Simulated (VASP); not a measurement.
# A VASP study of TaTeS (BLYP): structure first, properties next, part 2 of 2

What structure does TaTeS take at this level, and what are its properties? The cell is invented: it takes the structure of a Materials Project entry for TaSeS (space group 156 there), with some of its atoms replaced by other elements, volume scaled by an estimate. It may not be a known or stable phase.

VASP 6.6.1; BLYP; plane waves and PAW (Ta_pv, Te, S); invented cell.

Still holding for the runs below: This run has no spin polarisation. Its electron count is odd, so without a moment it is a metal by construction. The k-mesh is coarse for a metal.

So far. Step 6 (Density of states (BLYP)): The finer mesh and the other smearing move the Fermi level by +0.02 eV from the 8×8×3 run, a small shift, which tests the Fermi level alone. Of the states within 0.3 eV of the Fermi level, the largest shares in the PAW spheres are Ta d 50 %, S p 7 % and Te p 6 %. The rest lies in smaller channels or between the spheres. Step 8 (Volume scan with BLYP, volume scale 0.94): The pressure here is 4.55 GPa.

## Step 9: Volume scan with BLYP, volume scale 0.96

Contents of INCAR:

```
SYSTEM = TaTeS
PREC = Accurate
ENCUT = 400
EDIFF = 1E-06
NELM = 100
ISMEAR = -1
SIGMA = 0.05
LREAL = .FALSE.
ALGO = Normal
GGA = B5
ALDAX = 1
AGGAX = 1
AGGAC = 1
ALDAC = 0
NBANDS = 17
LORBIT = 11
LWAVE = .FALSE.
LCHARG = .FALSE.
ISIF = 2
```

Contents of POSCAR:

```
TaTeS
1.0
    3.6059864597      0.0000000000      0.0000000000
   -1.8029932298      3.1228753343      0.0000000000
    0.0000000000      0.0000000000      8.6237475069
Ta Te S
1 1 1
Direct
    0.0000000000      0.0000000000      0.0218637204
    0.6666666700      0.3333333300      0.8002057846
    0.3333333300      0.6666666700      0.1779304949
```

Contents of KPOINTS:

```
Automatic mesh
0
Gamma
8 8 3
0 0 0
```

PAW data sets: Ta_pv, Te and S (PBE family, release 64).

On the command line:

```bash
> mpirun -np 1 vasp_std
```

It took 19 s on 1 MPI rank of Intel Xeon 6975P-C (Granite Rapids), shared host; peak memory 0.19 GiB.

This step gave:

```
free energy (TOTEN)     : -18.48 eV
energy at zero smearing : -18.47 eV
Fermi energy            : 3.596 eV
pressure                : 2.874 GPa
```

Force by atom:

```csv
atom,x (eV/Å),y (eV/Å),z (eV/Å),size
Ta1,0.000,0.000,0.038,0.038
Te2,0.000,0.000,-0.560,0.560
S3,0.000,0.000,0.522,0.522
```

The pressure falls from 4.55 to 2.87 GPa.

The run ends at a pressure of 2.87 GPa, with forces up to 0.56 eV/Å.

## Step 10: Volume scan with BLYP, volume scale 0.98

INCAR is that of step 9.

Contents of POSCAR:

```
TaTeS
1.0
    3.6308561177      0.0000000000      0.0000000000
   -1.8154280588      3.1444130861      0.0000000000
    0.0000000000      0.0000000000      8.6832235071
Ta Te S
1 1 1
Direct
    0.0000000000      0.0000000000      0.0218637204
    0.6666666700      0.3333333300      0.8002057846
    0.3333333300      0.6666666700      0.1779304949
```

KPOINTS is that of step 9.

On the command line:

```bash
> mpirun -np 1 vasp_std
```

It took 21 s on 1 MPI rank; peak memory 0.18 GiB.

The pressure falls from 2.87 to 1.37 GPa.

The run ends at a pressure of 1.37 GPa, with forces up to 0.27 eV/Å.

## Step 11: Volume scan with BLYP, volume scale 1

INCAR is that of step 10.

Contents of POSCAR:

```
TaTeS
1.0
    3.6553896735      0.0000000000      0.0000000000
   -1.8276948367      3.1656597650      0.0000000000
    0.0000000000      0.0000000000      8.7418957160
Ta Te S
1 1 1
Direct
    0.0000000000      0.0000000000      0.0218637204
    0.6666666700      0.3333333300      0.8002057846
    0.3333333300      0.6666666700      0.1779304949
```

KPOINTS is that of step 10.

On the command line:

```bash
> mpirun -np 1 vasp_std
```

Run time: 23 s. Hardware: 1 MPI rank; peak memory 0.18 GiB.

The pressure falls from 1.37 to 0.02 GPa.

The run ends at a pressure of 0.02 GPa, with forces up to 0.0064 eV/Å.

## Step 12: Volume scan with BLYP, volume scale 1.02

INCAR is that of step 11.

Contents of POSCAR:

```
TaTeS
1.0
    3.6795982576      0.0000000000      0.0000000000
   -1.8397991288      3.1866250102      0.0000000000
    0.0000000000      0.0000000000      8.7997907523
Ta Te S
1 1 1
Direct
    0.0000000000      0.0000000000      0.0218637204
    0.6666666700      0.3333333300      0.8002057846
    0.3333333300      0.6666666700      0.1779304949
```

KPOINTS is that of step 11.

On the command line:

```bash
> mpirun -np 1 vasp_std
```

Wall time 24 s (1 MPI rank); peak memory 0.19 GiB.

The pressure falls from 0.02 to -1.19 GPa.

The run ends at a pressure of -1.19 GPa, with forces up to 0.24 eV/Å.

## Step 13: Volume scan with BLYP, volume scale 1.04

INCAR is that of step 12.

Contents of POSCAR:

```
TaTeS
1.0
    3.7034924223      0.0000000000      0.0000000000
   -1.8517462111      3.2073179602      0.0000000000
    0.0000000000      0.0000000000      8.8569338519
Ta Te S
1 1 1
Direct
    0.0000000000      0.0000000000      0.0218637204
    0.6666666700      0.3333333300      0.8002057846
    0.3333333300      0.6666666700      0.1779304949
```

KPOINTS is that of step 12.

On the command line:

```bash
> mpirun -np 1 vasp_std
```

Run time: 22 s. Hardware: 1 MPI rank; peak memory 0.19 GiB.

The pressure falls from -1.19 to -2.27 GPa.

## Step 14: Volume scan with BLYP, volume scale 1.06

A prediction first. A parabola through the 6 pressures of evenly scaled cells so far, P = 0.02 -64.1 t +146 t² GPa with t = ln(V/V₁) and V₁ the volume at scale 1, gives -3.22 GPa at t = +0.0583.

INCAR is that of step 13.

Contents of POSCAR:

```
TaTeS
1.0
    3.7270821821      0.0000000000      0.0000000000
   -1.8635410910      3.2277472878      0.0000000000
    0.0000000000      0.0000000000      8.9133489643
Ta Te S
1 1 1
Direct
    0.0000000000      0.0000000000      0.0218637204
    0.6666666700      0.3333333300      0.8002057846
    0.3333333300      0.6666666700      0.1779304949
```

KPOINTS is that of step 13.

On the command line:

```bash
> mpirun -np 1 vasp_std
```

Elapsed: 23 s, on 1 MPI rank; peak memory 0.19 GiB.

The pressure falls from -2.27 to -3.25 GPa. The parabola predicted -3.22 GPa, +0.03 GPa off.

## Step 15: The series together

Times are for 1 MPI rank of Intel Xeon 6975P-C (Granite Rapids), shared host. The runs compared:

```csv
no.,volume scale,energy above the lowest point (meV/atom),pressure (GPa),time,memory (GiB)
1,0.94,27.46,4.549,19 s,0.19
2,0.96,11.84,2.874,19 s,0.19
3,0.98,2.91,1.372,21 s,0.18
4,1,0,0.02259,23 s,0.18
5,1.02,2.48,-1.188,24 s,0.19
6,1.04,9.81,-2.274,22 s,0.19
7,1.06,21.47,-3.246,23 s,0.19
```

## Step 16: Fit for BLYP

This step: Birch-Murnaghan fit, BLYP; plane waves and PAW; invented cell (VASP 6.6.1).

No new run; the numbers come from the runs before.

Numbers from this step:

* pressure derivative of the bulk modulus: 4.419
* r.m.s. error of the fit: 2.16e-6 eV/atom
* minimum inside the sampled range: yes
* bulk modulus: 63.88 GPa
* equilibrium volume of the fit: 33.73 Å³/atom

Energy above the fitted minimum against volume:

```csv
volume (Å³/atom),energy above the fitted minimum (eV/atom)
31.70,0.0275
32.37,0.0118
33.05,0.00291
33.72,9.6e-7
34.39,0.00248
35.07,0.00981
35.74,0.0215
```

The fitted volume lies +0.04 % from the relaxed one. The atoms bear forces along the scan, since they were held; freeing them would lower the modulus.

## Step 17: Outcome

| Quantity | Value |
| --- | --- |
| relaxed volume | 33.72 Å³/atom |
| relaxed conventional cell a, b, c | 3.655, 3.655, 8.742 Å; angles 90.0, 90.0, 120.0° |
| space group after relaxing, within 0.02 Å | P3m1 (No. 156) |
| band gap | none, a metal |
| DOS at the Fermi level | 2.76 states/eV/cell |
| bulk modulus from the fit | 63.9 GPa |
| volume from the fit | 33.7 Å³/atom |

With BLYP, TaTeS relaxes to 33.72 Å³/atom in space group P3m1 (held by the symmetry of the run), comes out as a metal and has a bulk modulus of 63.9 GPa at fixed shape and positions, an upper bound. Not obtained: elastic tensor by finite strains (BLYP), because the run crashed. Bands along the symmetry lines (BLYP): Of the bands kept, 1 crosses the Fermi level on this path. Spin-orbit coupling is left out, and with elements this heavy it would split and shift bands near the Fermi level. The k-sampling is coarse for a metal, so the Fermi level, pressures and the shape of the cell carry errors. With an odd electron count and no spin the cell is a metal by construction. The bonds form layers, and without a dispersion term the spacing between them, and what depends on it, is unreliable. No search among competing phases was made. All values are for a static lattice at zero temperature.

[Lines on the potential files, build, host, timing and source positions are cut from VASP's logs without a mark.]

[Logs are printed without paths, hosts, clocks, repeated set-up lines and the standing remarks that a program may print on its own settings, such as how far it seeks lower states.]

[Hosts, paths, dates, database ids (printed as entryN), source tags and the programs' standing remarks are cut or masked in the printed files.]

[A measured line is paired with the nearest computed mode of its activity, which favours agreement.]

[In band tables of VASP the shares of atoms and orbitals are scaled to a sum of 1 inside the atoms' spheres.]
